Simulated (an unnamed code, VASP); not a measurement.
## SnO2: VASP beside the unnamed code

One calculation is typed for both programs; each brings its own data sets. How far apart do they land? Of the first pair: The cell is taken from a series of runs on this material, whose earlier steps may have relaxed, scaled, displaced or heated it; both programs get it as it stands.

Main program and level: unnamed code; plane waves, with VASP 6.6.1 beside it; PBEsol.

## (1) Set-up

The structure is tetragonal, space group P4_2/mnm (No. 136). Conventional cell: a = 4.769 Å, b = 4.769 Å, c = 3.211 Å, α = 90.00°, β = 90.00°, γ = 90.00°. Sn has 6 O at 2.07 Å nearest. Nearest to O lie 3 Sn at 2.07 Å. Farther neighbours and most contacts between anions are not listed. That group holds within 0.01 Å; judged at 0.001 Å it is Imma (No. 74).

Coordinates:

```xyz
12
Lattice="-3.2109 3.3722 3.3722 3.2109 -3.3722 3.3722 3.2109 3.3722 -3.3722" Properties=species:S:1:pos:R:3 pbc="T T T"
Sn    0.0000    5.0584    1.6855
Sn    3.2109   -1.6861    1.6867
Sn    1.6055    1.6861    1.6861
Sn    1.6055    5.0584   -1.6861
O     1.6059    1.6861   -0.3797
O     3.2109    2.9925    1.6869
O     4.8160    1.6861   -0.3797
O     3.2109    0.3797    1.6869
O     0.0000    2.9925    1.6854
O     0.0000    0.3797    1.6854
O    -1.6050    1.6861    3.7519
O     1.6050    1.6861    3.7519
```

## (2) VASP: relaxation of cell and atoms, PBEsol, pair 1

The relaxed volume is the usual yardstick between codes: in a stiff, nearly cubic crystal its relative difference is about their pressure difference at one cell divided by the bulk modulus.

Lines of VASP's logs that name or quote its potential files are left out.

File INCAR:

```
SYSTEM = SnO2
PREC = Accurate
ENCUT = 600
EDIFF = 1E-07
NELM = 120
ISMEAR = 0
SIGMA = 0.01
LREAL = .FALSE.
ALGO = Normal
GGA = PS
NBANDS = 64
LORBIT = 11
LWAVE = .FALSE.
LCHARG = .FALSE.
ISIF = 3
IBRION = 2
NSW = 80
EDIFFG = -0.005
LASPH = .TRUE.
GGA_COMPAT = .FALSE.
NELMIN = 4
EFERMI = MIDGAP
KPAR = 2
```

File POSCAR:

```
SnO2
1.0
   -3.2109320000      3.3722390000      3.3722290000
    3.2109320000     -3.3722390000      3.3722290000
    3.2109320000      3.3722390000     -3.3722290000
Sn O
4 8
Direct
    0.9999160792      0.2499161534      0.7499999259
    0.0000839208      0.7500838466      0.2500000741
    0.5000000000      0.5000000741      0.4999999259
    0.5000000000      0.0000000741      0.9999999259
    0.1937017029      0.1937709159      0.5000690647
    0.6938112931      0.7501102387      0.9437010544
    0.1937017029      0.6936326383      0.9999307871
    0.3064090360      0.7501102387      0.5562987973
    0.6935908157      0.2498897613      0.4437010544
    0.3061885587      0.2498897613      0.0562987973
    0.8062982971      0.3063675100      0.0000690647
    0.8062982971      0.8062292324      0.4999307871
```

File KPOINTS:

```
Automatic mesh
0
Gamma
6 6 6
0 0 0
```

Potentials, in the order of the species: Sn_d and O (PBE family, release 64).

Launch:

```
mpirun -np 2 vasp_std
```

Numbers of over 12 decimals in the logs are rounded to 6 here.

What it wrote:

```text
[banner, memory and clock lines left out]
running    2 mpi-ranks, on    1 nodes
 distrk:  each k-point on    1 cores,    2 groups
 distr:  one band on    1 cores,    1 groups

 POSCAR found type information on POSCAR SnO
 POSCAR found :  2 types and      12 ions
|                                                                             |
|               ----> ADVICE to this user running VASP <----                  |
|                                                                             |
|     You enforced a specific xc type in the INCAR file but a different       |
|     [... a line on the potential file left out ...]
|     I HOPE YOU KNOW WHAT YOU ARE DOING!                                     |
|                                                                             |

 LDA part: xc-table for (Slater+PW92), standard interpolation
 POSCAR, INCAR and KPOINTS ok, starting setup
 FFT: planning ... GRIDC
 FFT: planning ... GRID_SOFT
 FFT: planning ... GRID
 WAVECAR not read
 entering main loop
       N       E                     dE             d eps       ncg     rms          rms(c)
DAV:   1     0.169385574669E+04    0.16939E+04   -0.52682E+04  6880   0.280E+03
DAV:   2     0.294127435465E+03   -0.13997E+04   -0.13263E+04  6080   0.861E+02
DAV:   3    -0.580571779124E+02   -0.35218E+03   -0.34238E+03  6432   0.297E+02
DAV:   4    -0.893198167019E+02   -0.31263E+02   -0.30914E+02  7336   0.972E+01
DAV:   5    -0.902398103717E+02   -0.91999E+00   -0.91695E+00  6920   0.174E+01    0.208E+01
DAV:   6    -0.792776331458E+02    0.10962E+02   -0.36667E+01  9320   0.665E+01    0.805E+00
DAV:   7    -0.794673886120E+02   -0.18976E+00   -0.43007E+00  6624   0.847E+00    0.458E+00
DAV:   8    -0.793933557137E+02    0.74033E-01   -0.63527E-01  8128   0.542E+00    0.116E+00
DAV:   9    -0.793566822877E+02    0.36673E-01   -0.18223E-01  8848   0.441E+00    0.217E-01
DAV:  10    -0.793575110793E+02   -0.82879E-03   -0.13458E-02  8376   0.864E-01    0.767E-02
DAV:  11    -0.793576633084E+02   -0.15223E-03   -0.91126E-04  8488   0.239E-01    0.274E-02
DAV:  12    -0.793576739350E+02   -0.10627E-04   -0.78435E-05  7392   0.522E-02    0.234E-02
DAV:  13    -0.793576661050E+02    0.78300E-05   -0.38580E-05  8800   0.612E-02    0.545E-03
DAV:  14    -0.793576665079E+02   -0.40298E-06   -0.37693E-06  7264   0.108E-02    0.390E-03
DAV:  15    -0.793576667962E+02   -0.28826E-06   -0.25489E-07  5264   0.391E-03    0.105E-03
DAV:  16    -0.793576668848E+02   -0.88621E-07   -0.13209E-07  4216   0.188E-03
   1 F= -.79357667E+02 E0= -.79357667E+02  d E =-.793577E+02
 curvature:   0.00 expect dE= 0.000E+00 dE for cont linesearch  0.000E+00
 trial: gam= 0.00000 g(F)=  0.161E-03 g(S)=  0.374E-02 ort = 0.000E+00 (trialstep = 0.100E+01)
 search vector abs. value=  0.390E-02
 bond charge predicted
       N       E                     dE             d eps       ncg     rms          rms(c)
DAV:   1    -0.793876698930E+02   -0.30003E-01   -0.84148E-01  7880   0.101E+01    0.120E+00
DAV:   2    -0.793628679330E+02    0.24802E-01   -0.72591E-02  8272   0.223E+00    0.439E-01
DAV:   3    -0.793577107298E+02    0.51572E-02   -0.11084E-02  8480   0.156E+00    0.125E-01
DAV:   4    -0.793571004390E+02    0.61029E-03   -0.18975E-03  8632   0.655E-01    0.327E-02
DAV:   5    -0.793571078617E+02   -0.74227E-05   -0.68164E-04  7120   0.168E-01    0.133E-02
DAV:   6    -0.793570846750E+02    0.23187E-04   -0.26535E-05  8448   0.370E-02    0.776E-03
DAV:   7    -0.793570836962E+02    0.97873E-06   -0.46088E-06  7296   0.191E-02    0.450E-03
DAV:   8    -0.793570839959E+02   -0.29968E-06   -0.15296E-06  8000   0.200E-02    0.854E-04
DAV:   9    -0.793570838760E+02    0.11995E-06   -0.18369E-07  4320   0.430E-03    0.498E-04
DAV:  10    -0.793570839769E+02   -0.10097E-06   -0.48722E-08  3848   0.190E-03    0.215E-04
DAV:  11    -0.793570839849E+02   -0.79835E-08   -0.15138E-08  3792   0.129E-03
   2 F= -.79357084E+02 E0= -.79357084E+02  d E =0.582900E-03
 trial-energy change:    0.000583  1 .order    0.000558   -0.003899    0.005015
 step:   0.4333(harm=  0.4374)  dis= 0.00043  next Energy=   -79.358510 (dE=-0.843E-03)
 bond charge predicted
       N       E                     dE             d eps       ncg     rms          rms(c)
DAV:   1    -0.793683352005E+02   -0.11251E-01   -0.26881E-01  7888   0.561E+00    0.681E-01
DAV:   2    -0.793603300240E+02    0.80052E-02   -0.23358E-02  8224   0.127E+00    0.249E-01
DAV:   3    -0.793586799860E+02    0.16500E-02   -0.35589E-03  8488   0.897E-01    0.711E-02
DAV:   4    -0.793584991067E+02    0.18088E-03   -0.60796E-04  8632   0.373E-01    0.186E-02
DAV:   5    -0.793585090975E+02   -0.99908E-05   -0.22161E-04  7136   0.963E-02    0.756E-03
DAV:   6    -0.793585095761E+02   -0.47860E-06   -0.87247E-06  8616   0.209E-02    0.438E-03
DAV:   7    -0.793585103133E+02   -0.73719E-06   -0.14307E-06  6888   0.109E-02    0.253E-03
DAV:   8    -0.793585098612E+02    0.45218E-06   -0.43810E-07  6752   0.112E-02    0.376E-04
DAV:   9    -0.793585099337E+02   -0.72496E-07   -0.86939E-08  3912   0.242E-03
   3 F= -.79358510E+02 E0= -.79358510E+02  d E =-.843049E-03
 curvature:  -0.22 expect dE=-0.358E-05 dE for cont linesearch -0.176E-08
 trial: gam= 0.00563 g(F)=  0.449E-06 g(S)=  0.159E-04 ort =-0.561E-05 (trialstep = 0.887E+00)
 search vector abs. value=  0.164E-04
 reached required accuracy - stopping structural energy minimisation
```

Parts of OUTCAR (step 2):

```text
ion  position               nearest neighbor table
   1  1.000  0.250  0.750-   9 2.07  10 2.07  11 2.07  12 2.07   7 2.07   5 2.07   2 3.21   2 3.21
                             4 3.73   3 3.73   3 3.73   4 3.73   3 3.73   4 3.73   4 3.74   3 3.74
   2  0.000  0.750  0.250-   8 2.07   6 2.07   7 2.07   5 2.07  11 2.07  12 2.07   1 3.21   1 3.21
                             4 3.73   3 3.73   3 3.73   4 3.73   3 3.73   4 3.73   4 3.74   3 3.74
   3  0.500  0.500  0.500-   5 2.07  12 2.07   6 2.07   9 2.07   8 2.07  10 2.07   4 3.21   4 3.21
                             1 3.73   2 3.73   2 3.73   1 3.73   1 3.73   2 3.73   2 3.74   1 3.74
   4  0.500  0.000  1.000-   7 2.07  11 2.07   6 2.07  10 2.07   9 2.07   8 2.07   3 3.21   3 3.21
                             1 3.73   2 3.73   2 3.73   1 3.73   1 3.73   2 3.73   2 3.74   1 3.74
   5  0.194  0.194  0.500-   3 2.07   2 2.07   1 2.07
   6  0.694  0.750  0.944-   2 2.07   4 2.07   3 2.07
   7  0.194  0.694  1.000-   4 2.07   2 2.07   1 2.07
   8  0.306  0.750  0.556-   2 2.07   4 2.07   3 2.07
   9  0.694  0.250  0.444-   1 2.07   3 2.07   4 2.07
  10  0.306  0.250  0.056-   1 2.07   4 2.07   3 2.07
  11  0.806  0.306  0.000-   4 2.07   1 2.07   2 2.07
  12  0.806  0.806  0.500-   3 2.07   1 2.07   2 2.07

  LATTYP: Found a body centered tetragonal cell.
 ALAT       =     6.7444780000
 C/A-ratio  =     0.9521662017

 Subroutine GETGRP returns: Found  8 space group operations
 (whereof  4 operations were pure point group operations)

The static configuration has the point symmetry C_2h.
 The point group associated with its full space group is D_2h.

 Found     46 irreducible k-points:

   k-points           NKPTS =     46   k-points in BZ     NKDIM =     46   number of bands    NBANDS=     64

   dimension x,y,z NGX =    48 NGY =   48 NGZ =   48
   dimension x,y,z NGXF=    96 NGYF=   96 NGZF=   96

   ENCUT  =  600.0 eV  44.10 Ry    6.64 a.u.  11.48 11.48 11.48*2*pi/ulx,y,z

   NELECT =     104.0000    total number of electrons

 k-points in reciprocal lattice and weights: Automatic mesh
   0.00000000  0.00000000  0.00000000       0.005
   0.16666667 -0.00000000  0.00000000       0.019
   0.33333333 -0.00000000  0.00000000       0.019
   0.50000000 -0.00000000  0.00000000       0.009
   0.00000000  0.16666667  0.00000000       0.019
  -0.16666667  0.16666667 -0.00000000       0.019
   0.16666667  0.16666667  0.00000000       0.037
  -0.16666667  0.33333333 -0.16666667       0.037
   0.33333333  0.16666667  0.00000000       0.037
[...]
0.50000000 -0.33333333  0.33333333       0.019
   0.50000000  0.50000000  0.50000000       0.005

 average (electrostatic) potential at core
       1 -99.4619       2 -99.4619       3 -99.4618       4 -99.4618       5 -68.1020
       6 -68.1019       7 -68.1020       8 -68.1020       9 -68.1019      10 -68.1020
      11 -68.1020      12 -68.1020

 E-fermi :   6.1893

 k-point     1 :       0.0000    0.0000    0.0000
  band No.  band energies     occupation
    ...
     48       4.9286      2.00000
     49       4.9286      2.00000
     50       4.9705      2.00000
     51       4.9705      2.00000
     52       5.7467      2.00000
     53       6.6320      0.00000
     54      10.2673      0.00000
     55      10.2674      0.00000
     56      11.5715      0.00000
     57      11.7662      0.00000
    ...

 k-point     2 :       0.1667   -0.0000    0.0000
  band No.  band energies     occupation
    ...
     48       4.7086      2.00000
     49       4.8534      2.00000
     50       4.8534      2.00000
     51       4.9885      2.00000
     52       5.6071      2.00000
     53       7.3624      0.00000
     54      10.5507      0.00000
     55      10.5507      0.00000
     56      11.3293      0.00000
     57      11.8896      0.00000
    ...

 k-point     3 :       0.3333   -0.0000    0.0000
  band No.  band energies     occupation
    ...
     48       4.7213      2.00000
     49       4.8528      2.00000
     50       4.8528      2.00000
     51       5.0356      2.00000
     52       5.3071      2.00000
     53       8.6230      0.00000
     54      10.7881      0.00000
     55      11.2857      0.00000
     56      11.2857      0.00000
     57      12.2382      0.00000
    ...

  Total        0.0375177     -0.0359255     -0.0354740      0.0000000      0.0000000      0.0000000
  in kB        0.4104093     -0.3929927     -0.3880533      0.0000000      0.0000000      0.0000000
  external PRESSURE =      -0.1235456 kB  Pullay stress =       0.0000000 kB

  energy-cutoff  :      600.00
  volume of cell :      146.46
      direct lattice vectors                 reciprocal lattice vectors
    -3.215242997  3.374643155  3.374639027     0.000000000  0.148163814  0.148163995
     3.215242997 -3.374643155  3.374639027     0.155509242  0.000000000  0.148163995
     3.215242997  3.374643155 -3.374639027     0.155509242  0.148163814  0.000000000

 POSITION                                       TOTAL-FORCE (eV/Angst)
 -----------------------------------------------------------------------------------
      0.00000      5.06196      1.68677         0.000000     -0.000000      0.000788
      3.21524     -1.68732      1.68787        -0.000000      0.000000     -0.000788
      1.60762      1.68732      1.68732         0.000000     -0.000000      0.000000
      1.60762      5.06196     -1.68732        -0.000000      0.000000      0.000000
      1.60805      1.68732     -0.37955        -0.000690      0.000000     -0.000598
      3.21524      2.99509      1.68804        -0.000000     -0.000562     -0.000930
      4.82244      1.68732     -0.37955         0.000690     -0.000000     -0.000598
      3.21524      0.37955      1.68804        -0.000000      0.000562     -0.000930
      0.00000      2.99509      1.68659         0.000000     -0.000562      0.000930
     -0.00000      0.37955      1.68659         0.000000      0.000562      0.000930
     -1.60719      1.68732      3.75419        -0.000690      0.000000      0.000598
      1.60719      1.68732      3.75419         0.000690     -0.000000      0.000598
 -----------------------------------------------------------------------------------
    total drift:                                0.000104      0.001369      0.001519

  FREE ENERGIE OF THE ION-ELECTRON SYSTEM (eV)
  ---------------------------------------------------
  free  energy   TOTEN  =       -79.3585099337 eV

  energy  without entropy=      -79.3585099337  energy(sigma->0) =      -79.35850993

 reached required accuracy - stopping structural energy minimisation

 total charge
# of ion       s       p       d       tot
------------------------------------------
    1        0.884   1.082  10.366  12.331
    2        0.884   1.082  10.366  12.331
    3        0.884   1.082  10.366  12.331
    4        0.884   1.082  10.366  12.331
    5        1.552   3.482   0.000   5.034
    6        1.552   3.482   0.000   5.034
    7        1.552   3.482   0.000   5.034
    8        1.552   3.482   0.000   5.034
    9        1.552   3.482   0.000   5.034
   10        1.552   3.482   0.000   5.034
   11        1.552   3.482   0.000   5.034
   12        1.552   3.482   0.000   5.034
--------------------------------------------------
tot         15.954  32.180  41.463  89.596

[... 3 further parts left out ...]
```

The run keeps the 8 symmetry operations of its start, so it cannot find a distortion of lower symmetry.

[end of part 1 of 2]

[Lines on the potential files, build, host, timing and source positions are cut from VASP's logs without a mark.]

[Logs are printed without paths, hosts, clocks, repeated set-up lines and the standing remarks that a program may print on its own settings, such as how far it seeks lower states.]

[Hosts, paths, dates, database ids (printed as entryN), source tags and the programs' standing remarks are cut or masked in the printed files.]

[VASP runs that did not converge can be left out without a line of their own.]
